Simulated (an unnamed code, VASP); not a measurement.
# ZrO2: VASP beside the unnamed code, part 2 of 2

One calculation is typed for both programs; each brings its own data sets and cutoff. How far apart do they land? The cell is taken from a series of VASP runs on this material, whose earlier steps may have relaxed, scaled or displaced it; both programs get it as it stands.

VASP 6.6.1 and the unnamed code.

So far. Step 4 (Comparison): The walks stopped with -0.02 GPa left in the unnamed code and -0.01 GPa in VASP; each walk ends within a tolerance, so the volume difference is uncertain by about these residues over the bulk modulus, most in soft cells.

## 5. VASP: zone-centre phonons, LDA

Level of this step: LDA; plane waves and PAW (Zr_sv, O) (VASP).

Second derivatives magnify differences that forces hide, and they need a tight electronic threshold. The cell compared in this pair holds 30.88 Å³, against 31.82 Å³ for the pair before.

File INCAR:

```
SYSTEM = ZrO2
PREC = Accurate
ENCUT = 560
EDIFF = 1E-08
NELM = 100
ISMEAR = 0
SIGMA = 0.03
LREAL = .FALSE.
ALGO = Normal
GGA = CA
NBANDS = 18
LASPH = .TRUE.
LORBIT = 11
LWAVE = .FALSE.
LCHARG = .FALSE.
KPAR = 4
IBRION = 8
LEPSILON = .TRUE.
LPEAD = .TRUE.
ISIF = 2
```

File POSCAR:

```
ZrO2
1.0
    0.0000000000      2.4900534079      2.4900534079
    2.4900534079      0.0000000000      2.4900534079
    2.4900534079      2.4900534079      0.0000000000
Zr O
1 2
Direct
    0.0000000000      0.0000000000      0.0000000000
    0.7500000000      0.7500000000      0.7500000000
    0.2500000000      0.2500000000      0.2500000000
```

File KPOINTS:

```
Automatic mesh
0
Gamma
14 14 14
0 0 0
```

Potentials, in the order of the species: Zr_sv and O (LDA family, release 64).

On the command line:

```console
$ mpirun -np 4 vasp_std
```

Numbers of over 12 decimals in the logs are rounded to 6 here.

The program printed:

```text
[... set-up lines as in an earlier step ...]
 entering main loop
       N       E                     dE             d eps       ncg     rms          rms(c)
DAV:   1     0.193165342126E+03    0.19317E+03   -0.15118E+04  3744   0.146E+03
DAV:   2    -0.280103125392E+02   -0.22118E+03   -0.21524E+03  4608   0.374E+02
DAV:   3    -0.371503803159E+02   -0.91401E+01   -0.91052E+01  5044   0.732E+01
DAV:   4    -0.374122134727E+02   -0.26183E+00   -0.26166E+00  5064   0.972E+00
[...]
DAV:  14    -0.313409937402E+02    0.73727E-07   -0.26959E-07  4908   0.407E-03    0.420E-03
DAV:  15    -0.313409937241E+02    0.16059E-07   -0.49326E-08  3966   0.227E-03    0.385E-04
DAV:  16    -0.313409937239E+02    0.20282E-09   -0.32160E-09  1890   0.484E-04
   1 F= -.31340994E+02 E0= -.31340994E+02  d E =-.140989E-39
 Linear response reoptimize wavefunctions to high precision
DAV:   1    -0.313409937240E+02   -0.63665E-10   -0.21307E-09  3114   0.304E-04
DAV:   2    -0.313409937240E+02    0.45475E-12   -0.11213E-10  1884   0.638E-05
 Linear response to external field (no local field effect), progress :
[...]
RMM:  14    -0.667045064504E+00   -0.40900E-06   -0.22704E-06 22021   0.494E-04    0.917E-05
 first order change of Fermi-energy  -0.40958E-02
 force on displaced ion       1 direction 1 :  -7.864   0.000   0.000
 Born effective charge ion    1 direction 1 :   5.751   0.000   0.000
 Linear response progress:
  Degree of freedom:   2/  2
       N       E                     dE             d eps       ncg     rms          rms(c)
RMM:   1    -0.371805895945E+00   -0.37181E+00    0.16300E-01 35104   0.358E+00
RMM:   2    -0.357977612400E+00    0.13828E-01   -0.10932E-02 28882   0.692E-01    0.230E-01
RMM:   3    -0.359455041583E+00   -0.14774E-02   -0.24677E-03 31163   0.266E-01    0.123E-01
RMM:   4    -0.361360713740E+00   -0.19057E-02   -0.94265E-04 30587   0.183E-01    0.246E-02
[...]
RMM:  15    -0.361511133455E+00   -0.19286E-07   -0.14044E-07 39370   0.490E-05    0.623E-06
RMM:  16    -0.361511161480E+00   -0.28024E-07   -0.16310E-07 38204   0.291E-05    0.492E-07
RMM:  17    -0.361511167175E+00   -0.56956E-08   -0.44391E-08 38616   0.160E-05    0.240E-07
 first order change of Fermi-energy   0.16297E-02
 force on displaced ion       2 direction 1 : -12.854  -0.000  -0.000
 Born effective charge ion    2 direction 1 :  -2.876   0.000   0.000
 Born effective charges drift removed
 Linear response finished
```

OUTCAR, selected parts (step 5):

```text
  Total        1.6916561      1.6916561      1.6916561     -0.0000000     -0.0000000      0.0000000
  in kB       87.7741603     87.7741603     87.7741603     -0.0000000     -0.0000000      0.0000000
  external PRESSURE =      87.7741603 kB  Pullay stress =       0.0000000 kB

 POSITION                                       TOTAL-FORCE (eV/Angst)
 -----------------------------------------------------------------------------------
      0.00000      0.00000      0.00000        -0.000000     -0.000000     -0.000000
      3.73508      3.73508      3.73508        -0.000000     -0.000000     -0.000000
      1.24503      1.24503      1.24503         0.000000      0.000000      0.000000
 -----------------------------------------------------------------------------------
    total drift:                                0.000000      0.000000      0.000000

 MACROSCOPIC STATIC DIELECTRIC TENSOR (including local field effects in DFT)
 ------------------------------------------------------
           5.791710    -0.000000    -0.000000
           0.000000     5.791710     0.000000
          -0.000000    -0.000000     5.791710
 ------------------------------------------------------

 MACROSCOPIC STATIC DIELECTRIC TENSOR IONIC CONTRIBUTION
 ------------------------------------------------------
          24.679142    -0.000000     0.000000
          -0.000000    24.679142    -0.000000
           0.000000    -0.000000    24.679142
 ------------------------------------------------------

[... 2 further parts left out ...]
```

## 6. The unnamed code: zone-centre phonons, LDA

The same cell, functional (in two slightly different forms) and mesh now go to the unnamed code, which takes its cutoff from its data sets.

The cell is taken from a series of VASP runs on this material, whose earlier steps may have relaxed, scaled or displaced it; both programs get it as it stands.

File input.yaml:

```yaml
crystal:
  lattice:
    - [0.0, 2.4900534079, 2.4900534079]
    - [2.4900534079, 0.0, 2.4900534079]
    - [2.4900534079, 2.4900534079, 0.0]
  atoms:
    - { symbol: Zr, position: [0.0, 0.0, 0.0] }
    - { symbol: O, position: [0.75, 0.75, 0.75] }
    - { symbol: O, position: [0.25, 0.25, 0.25] }
hamiltonian:
  xc: lda
  pseudopotentials: { kind: paw }
kpoints:
  mp_grid: { grid: [14, 14, 14] }
scf:
  occupations: { method: fixed }
phonons:
  method: dfpt
  qpoints: [[0, 0, 0]]
  dielectric: true
  rigid_motions: translations
```

On the command line:

```console
$ dft run input.yaml --threads 4 --pin off --max-ram 9216MiB --backend cpu --events-out ev --progress --plain --runs-dir out
```

The program printed:

```text
[...]
Crystal: 3 atoms, lattice volume = 30.878 Å³
Basis set: ecut = 420 eV, 609 PW (Γ), exchange–correlation on 48×48×48 points (8 copies of the dense FFT grid, shifted against one another)
Bands: 16, of which v1, the nominal top of the filled ones, is band 12 counted from 1 (11 counted from 0)
Symmetry: 48 space group operations
k-points: 428 of 2744 (irreducible under 4 space group operations, time reversal used)
[...]
ω (cm⁻¹)  modes    IR ((D/Å)²/amu)
        295.49      2            64.3668
        605.64      3             0.0000
        686.87      1            32.1834
--- Phonons (arbitrary-q DFPT): 1 explicit q-point ---
  q = [0, 0, 0] (of the zone-centre solve; hermiticity 1.34e-7, symmetrization 1.08e-8): -0.00 0.00 0.00 295.49 295.49 295.49 605.64 605.64 605.64
  sum rule: each row above includes the acoustic sum rule's correction from the zone centre's row sums; it moved no ω² by more than (0.79 cm⁻¹)²
[key lines of the parts left out:]
SCF converged after 8 iterations
Free energy (F): -5193.529590 eV
Fermi energy:    12.884936 eV
```

Elapsed: 28 s, on 4 threads of Arm Neoverse V1, shared host; peak memory 1.1 GiB; 1.7 min of CPU time.

## 7. Comparison

Compared:

| quantity | unnamed code | VASP | difference |
| --- | --- | --- | --- |
| ε∞ xx | 5.78 | 5.79 | -0.17 % |
| ε∞ yy | 5.78 | 5.79 | -0.17 % |
| ε∞ zz | 5.78 | 5.79 | -0.17 % |
| Born charge of Zr1 (mean of the diagonal) (e) | 5.75 | 5.75 | 0.00 |
| Born charge of O2 (mean of the diagonal) (e) | -2.87 | -2.88 | 0.00 |
| optical mode 1 to 3 (cm⁻¹) | 295.5 | 300.1 | -1.52 % |
| optical mode 4 to 6 (cm⁻¹) | 605.6 | 608.5 | -0.48 % |

Modes are paired by rising frequency and degeneracy, not by their patterns, so a pair may still set unlike modes beside each other.

## 8. Other set-ups

Further runs change the set-up of one program: the unnamed code's method, potentials or start, or VASP's data sets, cutoff or form of LDA. The table gives the unnamed code less VASP for each quantity, since a change that brings one quantity closer may part another.

| run | optical mode 1 to 3 (%) | optical mode 4 to 6 (%) |
| --- | --- | --- |
| as above | -1.5 | -0.48 |
| unnamed code's all-electron LAPW method | -1.8 | -0.42 |

The further unnamed-code run took 1.9 min on 4 threads of Arm Neoverse V1, shared host.

## 9. What came out

```json
{
  "difference in volume (relaxation of cell and atoms, LDA)": "-0.28 %",
  "r.m.s. difference of the optical zone-centre modes, each program's sorted by frequency (zone-centre phonons, LDA)": "3.8 cm⁻¹",
  "difference in optical mode 1 to 3 (zone-centre phonons, LDA)": "-1.5 %"
}
```

The difference in volume is -0.28 % (relaxation of cell and atoms, LDA), within the 1.2 % picked in this series as the mark of a large difference, as far as the stopping tolerances let one tell. Among the rows given in per cent, the largest difference of the zone-centre phonons, LDA pair is in optical mode 1 to 3, -1.5 %. For zone-centre phonons, LDA, no further run moves any of the tabulated differences by more than a quarter of its size. Such differences can come from data sets, numerical settings and the points named under the comparisons, not from the functional's error against experiment.

[Lines on the potential files, build, host, timing and source positions are cut from VASP's logs without a mark.]

[Logs are printed without paths, hosts, clocks, repeated set-up lines and the standing remarks that a program may print on its own settings, such as how far it seeks lower states.]

[Hosts, paths, dates, database ids (printed as entryN), source tags and the programs' standing remarks are cut or masked in the printed files.]
